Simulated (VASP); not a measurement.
# SrIr2 (Fd-3m) in VASP: further runs

The runs below take SrIr2 through single point, with LDA, BLYP+D3(BJ).

Everything below comes from runs of VASP 6.6.1. Logs are shortened: lines on timing, memory, paths and dates and some standing lists are left out, and cuts for length are marked.

## 1. The cell of the first run

It takes space group Fd-3m (No. 227, cubic). The conventional cell has a = 7.580 Å, b = 7.580 Å, c = 7.580 Å, α = 90.00°, β = 90.00°, γ = 90.00°. Within 4.1 Å of Sr (site symmetry -43m) lie 12 Ir at 3.14 Å and 4 Sr at 3.28 Å. Within 3.5 Å of Ir (site symmetry -3m) lie 6 Ir at 2.68 Å and 6 Sr at 3.14 Å.

## 2. Single point, LDA

Contents of INCAR:

```
PREC = Accurate ; ENCUT = 520
EDIFF = 1E-7 ; ISMEAR = 1
SIGMA = 0.15 ; LREAL = False
LASPH = True ; NELM = 100
ALGO = Normal ; ISIF = 2
LWAVE = False ; LCHARG = False
NBANDS = 37
```

Contents of KPOINTS:

```
regular mesh
0
Gamma
  6 6 6
```

Contents of POSCAR:

```
SrIr2
1.0
    0.0000000000      3.7902420184      3.7902420184
    3.7902420184      0.0000000000      3.7902420184
    3.7902420184      3.7902420184      0.0000000000
Sr Ir
2 4
Direct
    0.0000000000      0.0000000000      0.0000000000
    0.2500000000      0.2500000000      0.2500000000
    0.6250000000      0.6250000000      0.6250000000
    0.1250000000      0.6250000000      0.6250000000
    0.6250000000      0.6250000000      0.1250000000
    0.6250000000      0.1250000000      0.6250000000
```

Potentials or basis: VASP PAW LDA potentials, release 64 (Sr_sv, Ir).

On the command line:

```bash
cat potpaw_LDA.64/Sr_sv/POTCAR potpaw_LDA.64/Ir/POTCAR > POTCAR
mpirun -np 1 vasp_std > vasp.out
```

OUTCAR:

```text
PREC = Accurate
   ENCUT = 520
   EDIFF = 1E-7
   ISMEAR = 1
   LREAL = False
   LASPH = True
   NELM = 100
   ISIF = 2

 ion  position               nearest neighbor table
   1  0.000  0.000  0.000-   3 3.14   3 3.14   4 3.14   5 3.14   6 3.14   3 3.14   6 3.14   4 3.14
                             6 3.14   5 3.14   4 3.14   5 3.14   2 3.28   2 3.28   2 3.28   2 3.28
   2  0.250  0.250  0.250-   4 3.14   5 3.14   6 3.14   3 3.14   3 3.14   3 3.14   4 3.14   4 3.14
                             5 3.14   6 3.14   5 3.14   6 3.14   1 3.28   1 3.28   1 3.28   1 3.28
   3  0.625  0.625  0.625-   4 2.68   5 2.68   6 2.68   5 2.68   6 2.68   4 2.68   1 3.14   2 3.14
                             1 3.14   2 3.14   1 3.14   2 3.14
   4  0.125  0.625  0.625-   3 2.68   5 2.68   6 2.68   3 2.68   5 2.68   6 2.68   1 3.14   2 3.14
                             2 3.14   1 3.14   2 3.14   1 3.14
   5  0.625  0.625  0.125-   3 2.68   3 2.68   4 2.68   6 2.68   6 2.68   4 2.68   1 3.14   2 3.14
                             1 3.14   2 3.14   1 3.14   2 3.14
   6  0.625  0.125  0.625-   3 2.68   5 2.68   3 2.68   4 2.68   5 2.68   4 2.68   1 3.14   2 3.14
                             1 3.14   2 3.14   1 3.14   2 3.14

  LATTYP: Found a face centered cubic cell.
 ALAT       =     7.5804840368

  Lattice vectors:

 A1 = (   0.0000000000,   3.7902420184,   3.7902420184)
 A2 = (   3.7902420184,   0.0000000000,   3.7902420184)
 A3 = (   3.7902420184,   3.7902420184,   0.0000000000)

Analysis of symmetry for initial positions (statically):
=====================================================================
 Subroutine PRICEL returns:
 Original cell was already a primitive cell.

 Routine SETGRP: Setting up the symmetry group for a
 face centered cubic supercell.

 Subroutine GETGRP returns: Found 48 space group operations
 (whereof 24 operations were pure point group operations)
 out of a pool of 48 trial point group operations.

The static configuration has the point symmetry T_d .
 The point group associated with its full space group is O_h .

Analysis of symmetry for dynamics (positions and initial velocities):
=====================================================================
 Subroutine PRICEL returns:
 Original cell was already a primitive cell.

 Routine SETGRP: Setting up the symmetry group for a
 face centered cubic supercell.

 Subroutine GETGRP returns: Found 48 space group operations
 (whereof 24 operations were pure point group operations)
 out of a pool of 48 trial point group operations.

The dynamic configuration has the point symmetry T_d .
 The point group associated with its full space group is O_h .
[... 102 lines left out ...]
   IBRION =     -1    ionic relax: 0-MD 1-quasi-New 2-CG
   NFREE  =      0    steps in history (QN), initial steepest desc. (CG)
   ISIF   =      2    stress and relaxation
   ISYM   =      2    0-nonsym 1-usesym 2-fastsym
   POTIM  = 0.5000    time-step for ionic-motion
   TEBEG  =    0.0;   TEEND  =   0.0 temperature during run
   PSTRESS=    0.0 pullay stress
   NELECT =      56.0000    total number of electrons
   NUPDOWN=      -1.0000    fix difference up-down
   EMIN   =  10.00;   EMAX   =-10.00  energy-range for DOS
   EFERMI =   0.00;   METHOD = LEGACY
   ISMEAR =     1;   SIGMA  =   0.15  broadening in eV -4-tet -1-fermi 0-gaus
   EFERMI_NEDOS =   21; number of points for ismear=-14 and -15
   IALGO  =     38    algorithm
   IMIX   =      4    mixing-type and parameters
     AMIX     =   0.40;   BMIX     =  1.00
     AMIX_MAG =   1.60;   BMIX_MAG =  1.00
  volume/ion in A,a.u.               =      18.15       122.48
  Fermi-wavevector in a.u.,A,eV,Ry     =   1.311577  2.478522 23.405219  1.720235
  Thomas-Fermi vector in A             =   2.442029
   LORBIT       =      0    0 simple, 1 ext, 2 COOP (PROOUT), +10 PAW based schemes
   GGA     = CA    functional components
   LHFCALC =     F    Hartree Fock is set to
   AEXX    =    0.0000 exact exchange contribution
   IVDW    =     0    specifies the selected vdW correction
   LEPSILON=     F    determine dielectric tensor
   LRPA    =     F    only Hartree local field effects (RPA)
 non-spin polarized calculation
 Methfessel and Paxton  Order N= 1 SIGMA  =   0.15
  energy-cutoff  :      520.00
  volume of cell :      108.90
 maximum number of plane-waves:      2954
   NGX = 19   NGY = 19   NGZ = 19

 number of electron      56.0000003 magnetization

 Free energy of the ion-electron system (eV)
  ---------------------------------------------------
  ext. energy  EPLUGINS =         0.00000000
  ---------------------------------------------------
  free energy    TOTEN  =       -46.83024334 eV

  energy without entropy =      -46.82684545  energy(sigma->0) =      -46.82911071

 E-fermi :   6.3562     XC(G=0): -12.3512

 val. band max:        6.3388435478   @ k =   0.3333   0.1667   0.0000
 cond. band min:       6.3884540141   @ k =   0.5000   0.0000   0.0000
 fundamental gap:      0.0496104663
 Fermi energy:         6.3561508175

 k-point     1 :       0.0000    0.0000    0.0000
  band No.  band energies     occupation
      1     -27.4340      2.00000
      2     -27.1736      2.00000
      3     -10.0060      2.00000
      4     -10.0060      2.00000
      5     -10.0060      2.00000
      6      -9.3746      2.00000
[... 629 lines left out ...]
     36      10.8389      0.00000
     37      12.0118      0.00000

------------------------ aborting loop because EDIFF is reached ----------------------------------------

  FORCE on cell =-STRESS in cart. coord.  units (eV):
  Direction    XX          YY          ZZ          XY          YZ          ZX
  --------------------------------------------------------------------------------------
  -------------------------------------------------------------------------------------
  Total        0.8363995      0.8363995      0.8363995     -0.0000000     -0.0000000     -0.0000000
  in kB       12.3053371     12.3053371     12.3053371     -0.0000000     -0.0000000     -0.0000000
  external PRESSURE =      12.3053371 kB  Pullay stress =       0.0000000 kB

 VOLUME and BASIS-vectors are now :
 -----------------------------------------------------------------------------
  energy-cutoff  :      520.00
  volume of cell :      108.90
      direct lattice vectors                 reciprocal lattice vectors
     0.000000000  3.790242018  3.790242018    -0.131917697  0.131917697  0.131917697
     3.790242018  0.000000000  3.790242018     0.131917697 -0.131917697  0.131917697
     3.790242018  3.790242018  0.000000000     0.131917697  0.131917697 -0.131917697

 POSITION                                       TOTAL-FORCE (eV/Angst)
 -----------------------------------------------------------------------------------
      0.00000      0.00000      0.00000         0.000000      0.000000      0.000000
      1.89512      1.89512      1.89512        -0.000000     -0.000000     -0.000000
      4.73780      4.73780      4.73780         0.000000     -0.000000      0.000000
      4.73780      2.84268      2.84268         0.000000     -0.000000      0.000000
      2.84268      2.84268      4.73780         0.000000     -0.000000      0.000000
      2.84268      4.73780      2.84268         0.000000     -0.000000      0.000000
 -----------------------------------------------------------------------------------
    total drift:                                0.000000      0.000000      0.000000

  FREE ENERGIE OF THE ION-ELECTRON SYSTEM (eV)
  ---------------------------------------------------
  free  energy   TOTEN  =       -46.8302433352 eV

  energy  without entropy=      -46.8268454513  energy(sigma->0) =      -46.82911071
```

OSZICAR:

```text
N       E                     dE             d eps       ncg     rms          rms(c)
DAV:   1     0.579418418627E+03    0.57942E+03   -0.25326E+04  1184   0.150E+03
DAV:   2    -0.599950900710E+00   -0.58002E+03   -0.55738E+03  1184   0.456E+02
DAV:   3    -0.471471946684E+02   -0.46547E+02   -0.44087E+02  1651   0.120E+02
DAV:   4    -0.506700797123E+02   -0.35229E+01   -0.34993E+01  1992   0.275E+01
DAV:   5    -0.507283838105E+02   -0.58304E-01   -0.58263E-01  1567   0.318E+00    0.632E+01
DAV:   6    -0.473239656503E+02    0.34044E+01   -0.20248E+01  1753   0.289E+01    0.144E+01
DAV:   7    -0.469278549476E+02    0.39611E+00   -0.18982E+00  1713   0.943E+00    0.132E+01
DAV:   8    -0.468378799974E+02    0.89975E-01   -0.23997E-01  1702   0.256E+00    0.246E+00
DAV:   9    -0.468305045360E+02    0.73755E-02   -0.36084E-02  1710   0.130E+00    0.582E-01
DAV:  10    -0.468302330531E+02    0.27148E-03   -0.33633E-03  1660   0.324E-01    0.186E-01
DAV:  11    -0.468302451314E+02   -0.12078E-04   -0.18770E-04  1745   0.869E-02    0.693E-02
DAV:  12    -0.468302435319E+02    0.15994E-05   -0.14676E-05  1713   0.233E-02    0.166E-02
DAV:  13    -0.468302433250E+02    0.20696E-06   -0.42032E-07  1368   0.414E-03    0.194E-03
DAV:  14    -0.468302433352E+02   -0.10277E-07   -0.42214E-08   717   0.116E-03
   1 F= -.46830243E+02 E0= -.46829111E+02  d E =-.339788E-02
```

It took 49 s on 1 thread of Intel Xeon 6975P-C (Granite Rapids), shared host; peak memory 0.22 GiB.

Results:

```
Free energy            : -46.8302 eV
Pressure               : 1.2 GPa
Band gap on the k mesh : zero (bands 28 and 29 overlap by 0.98 eV)
```

Caveat: spin-orbit coupling is left out, which moves the levels of the heavy elements.

[end of part 1 of 2]
